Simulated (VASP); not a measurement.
# BiAu2 (Fd-3m) in VASP: single point with PBE

Aim: the single point of BiAu2 with PBE.

Everything below comes from runs of VASP 6.6.1. Logs are shortened: lines on timing, memory, paths and dates and some standing lists are left out, and cuts for length are marked.

## (1) The crystal as given

Symmetry: Fd-3m, No. 227, cubic system. The conventional cell has a = 8.026 Å, b = 8.026 Å, c = 8.026 Å, α = 90.00°, β = 90.00°, γ = 90.00°. Around Bi (site symmetry -43m) lie 12 Au at 3.33 Å and 4 Bi at 3.48 Å. Around Au (site symmetry -3m) lie 6 Au at 2.84 Å.

The cell is a database's computed one.

## (2) Single point, PBE

INCAR

```
PREC     = Accurate       # precision mode
ENCUT    = 520            # plane-wave cutoff, eV
EDIFF    = 1E-6           # SCF threshold, eV
ISMEAR   = 0              # smearing method
SIGMA    = 0.1            # smearing width, eV
LREAL    = False          # projectors in reciprocal space
LASPH    = True           # aspherical terms in the spheres
NELM     = 100            # most SCF steps
ALGO     = Fast           # electronic algorithm
ISIF     = 2              # what is computed and relaxed
LWAVE    = False          # write WAVECAR
LCHARG   = False          # write CHGCAR
GGA      = PE             # functional
NBANDS   = 46             # bands
```

KPOINTS

```
Automatic mesh
0
Gamma
  4 4 4
```

POSCAR

```
BiAu2
1.0
    0.0000000000      4.0132398600      4.0132398600
    4.0132398600      0.0000000000      4.0132398600
    4.0132398600      4.0132398600      0.0000000000
Bi Au
2 4
Direct
    0.5000000000      0.5000000000      0.5000000000
    0.7500000000      0.7500000000      0.7500000000
    0.1250000000      0.1250000000      0.6250000000
    0.1250000000      0.6250000000      0.1250000000
    0.1250000000      0.1250000000      0.1250000000
    0.6250000000      0.1250000000      0.1250000000
```

Potentials or basis: VASP PAW PBE potentials, release 64 (Bi_d, Au).

Started as:

```sh
$ cat potpaw_PBE.64/Bi_d/POTCAR potpaw_PBE.64/Au/POTCAR > POTCAR
$ mpirun -np 1 vasp_std > vasp.out
```

OUTCAR:

```text
PREC = Accurate
   ENCUT = 520
   EDIFF = 1E-6
   ISMEAR = 0
   LREAL = False
   LASPH = True
   NELM = 100
   ISIF = 2
   GGA = PE

 ion  position               nearest neighbor table
   1  0.500  0.500  0.500-   3 3.33   4 3.33   3 3.33   6 3.33   4 3.33   6 3.33   5 3.33   5 3.33
                             5 3.33   4 3.33   6 3.33   3 3.33   2 3.48   2 3.48   2 3.48   2 3.48
   2  0.750  0.750  0.750-   4 3.33   6 3.33   3 3.33   6 3.33   3 3.33   4 3.33   5 3.33   5 3.33
                             6 3.33   4 3.33   5 3.33   3 3.33   1 3.48   1 3.48   1 3.48   1 3.48
   3  0.125  0.125  0.625-   5 2.84   4 2.84   5 2.84   6 2.84   4 2.84   6 2.84   1 3.33   2 3.33
                             1 3.33   2 3.33   1 3.33   2 3.33
   4  0.125  0.625  0.125-   5 2.84   3 2.84   3 2.84   5 2.84   6 2.84   6 2.84   1 3.33   2 3.33
                             1 3.33   2 3.33   1 3.33   2 3.33
   5  0.125  0.125  0.125-   3 2.84   4 2.84   6 2.84   3 2.84   4 2.84   6 2.84   1 3.33   2 3.33
                             1 3.33   2 3.33   1 3.33   2 3.33
   6  0.625  0.125  0.125-   5 2.84   3 2.84   4 2.84   3 2.84   4 2.84   5 2.84   2 3.33   1 3.33
                             2 3.33   1 3.33   1 3.33   2 3.33

  LATTYP: Found a face centered cubic cell.
 ALAT       =     8.0264797200

  Lattice vectors:

 A1 = (   0.0000000000,   4.0132398600,   4.0132398600)
 A2 = (   4.0132398600,   0.0000000000,   4.0132398600)
 A3 = (   4.0132398600,   4.0132398600,   0.0000000000)

Analysis of symmetry for initial positions (statically):
=====================================================================
 Subroutine PRICEL returns:
 Original cell was already a primitive cell.

 Routine SETGRP: Setting up the symmetry group for a
 face centered cubic supercell.

 Subroutine GETGRP returns: Found 48 space group operations
 (whereof 24 operations were pure point group operations)
 out of a pool of 48 trial point group operations.

The static configuration has the point symmetry T_d .
 The point group associated with its full space group is O_h .

Analysis of symmetry for dynamics (positions and initial velocities):
=====================================================================
 Subroutine PRICEL returns:
 Original cell was already a primitive cell.

 Routine SETGRP: Setting up the symmetry group for a
 face centered cubic supercell.

 Subroutine GETGRP returns: Found 48 space group operations
 (whereof 24 operations were pure point group operations)
 out of a pool of 48 trial point group operations.

The dynamic configuration has the point symmetry T_d .
 The point group associated with its full space group is O_h .

 Subroutine INISYM returns: Found 48 space group operations
[... 95 lines left out ...]
   ISYM   =      2    0-nonsym 1-usesym 2-fastsym
   POTIM  = 0.5000    time-step for ionic-motion
   TEBEG  =    0.0;   TEEND  =   0.0 temperature during run
   PSTRESS=    0.0 pullay stress
   NELECT =      74.0000    total number of electrons
   NUPDOWN=      -1.0000    fix difference up-down
   EMIN   =  10.00;   EMAX   =-10.00  energy-range for DOS
   EFERMI =   0.00;   METHOD = LEGACY
   ISMEAR =     0;   SIGMA  =   0.10  broadening in eV -4-tet -1-fermi 0-gaus
   EFERMI_NEDOS =   21; number of points for ismear=-14 and -15
   IALGO  =     68    algorithm
   IMIX   =      4    mixing-type and parameters
     AMIX     =   0.40;   BMIX     =  1.00
     AMIX_MAG =   1.60;   BMIX_MAG =  1.00
  volume/ion in A,a.u.               =      21.55       145.40
  Fermi-wavevector in a.u.,A,eV,Ry     =   1.359295  2.568695 25.139241  1.847682
  Thomas-Fermi vector in A             =   2.486055
   LORBIT       =      0    0 simple, 1 ext, 2 COOP (PROOUT), +10 PAW based schemes
   GGA     = PE    functional components
   LHFCALC =     F    Hartree Fock is set to
   AEXX    =    0.0000 exact exchange contribution
   IVDW    =     0    specifies the selected vdW correction
   LEPSILON=     F    determine dielectric tensor
   LRPA    =     F    only Hartree local field effects (RPA)
 non-spin polarized calculation
 RMM-DIIS sequential band-by-band and
 Gauss-broadening in eV      SIGMA  =   0.10
  energy-cutoff  :      520.00
  volume of cell :      129.28
 maximum number of plane-waves:      3511
   NGX = 21   NGY = 21   NGZ = 21

 number of electron      73.9999992 magnetization

 Free energy of the ion-electron system (eV)
  ---------------------------------------------------
  ext. energy  EPLUGINS =         0.00000000
  ---------------------------------------------------
  free energy    TOTEN  =       -21.04304029 eV

  energy without entropy =      -21.03665052  energy(sigma->0) =      -21.03984541

 E-fermi :   8.8251     XC(G=0): -11.6466

 val. band max:        8.4430529721   @ k =  -0.2500   0.5000   0.2500
 cond. band min:       8.8467823048   @ k =   0.0000   0.0000   0.0000
 fundamental gap:      0.4037293328
 Fermi energy:         8.8251199701

 k-point     1 :       0.0000    0.0000    0.0000
  band No.  band energies     occupation
      1     -14.3007      2.00000
      2     -14.3007      2.00000
      3     -14.3007      2.00000
      4     -14.2843      2.00000
      5     -14.2843      2.00000
      6     -14.2221      2.00000
[... 381 lines left out ...]
     45      15.3896      0.00000
     46      15.3896      0.00000

------------------------ aborting loop because EDIFF is reached ----------------------------------------

  FORCE on cell =-STRESS in cart. coord.  units (eV):
  Direction    XX          YY          ZZ          XY          YZ          ZX
  --------------------------------------------------------------------------------------
  -------------------------------------------------------------------------------------
  Total        1.7381380      1.7381380      1.7381380      0.0000000      0.0000000      0.0000000
  in kB       21.5416766     21.5416766     21.5416766      0.0000000      0.0000000      0.0000000
  external PRESSURE =      21.5416766 kB  Pullay stress =       0.0000000 kB

 VOLUME and BASIS-vectors are now :
 -----------------------------------------------------------------------------
  energy-cutoff  :      520.00
  volume of cell :      129.28
      direct lattice vectors                 reciprocal lattice vectors
     0.000000000  4.013239860  4.013239860    -0.124587619  0.124587619  0.124587619
     4.013239860  0.000000000  4.013239860     0.124587619 -0.124587619  0.124587619
     4.013239860  4.013239860  0.000000000     0.124587619  0.124587619 -0.124587619

 POSITION                                       TOTAL-FORCE (eV/Angst)
 -----------------------------------------------------------------------------------
      4.01324      4.01324      4.01324         0.000000     -0.000000     -0.000000
      6.01986      6.01986      6.01986        -0.000000      0.000000      0.000000
      3.00993      3.00993      1.00331        -0.000000      0.000000      0.000000
      3.00993      1.00331      3.00993        -0.000000      0.000000      0.000000
      1.00331      1.00331      1.00331        -0.000000      0.000000      0.000000
      1.00331      3.00993      3.00993        -0.000000      0.000000      0.000000
 -----------------------------------------------------------------------------------
    total drift:                               -0.000000     -0.000000      0.000000

  FREE ENERGIE OF THE ION-ELECTRON SYSTEM (eV)
  ---------------------------------------------------
  free  energy   TOTEN  =       -21.0430402925 eV

  energy  without entropy=      -21.0366505192  energy(sigma->0) =      -21.03984541
```

Wall time 39 s (1 thread of Intel Xeon Platinum 8559C (Emerald Rapids), shared host); peak memory 0.27 GiB.

What came out:

| Property | Result |
| --- | --- |
| Free energy | -21.0430 eV |
| Pressure | 2.2 GPa |
| Band gap on the k mesh | none (metal or under the smearing width) |

Levels at points of the mesh, in eV from the Fermi level:
```
           k point  band 33  band 34  band 35  band 36  band 37  band 38  band 39  band 40  band 41  band 42
(0.00, 0.00, 0.00)    -1.86    -1.65    -1.65    -1.65     0.02     0.02     0.02     0.26     2.26     2.26
(0.50, 0.00, 0.00)    -2.64    -1.86    -1.86    -1.65     0.38     0.62     0.62     2.17     3.38     3.38
(0.50, 0.50, 0.00)    -3.08    -3.08    -1.44    -1.44     1.27     1.27     2.94     2.94     3.22     3.22
```

Caveat: spin-orbit coupling is left out, which moves the levels of the heavy elements.
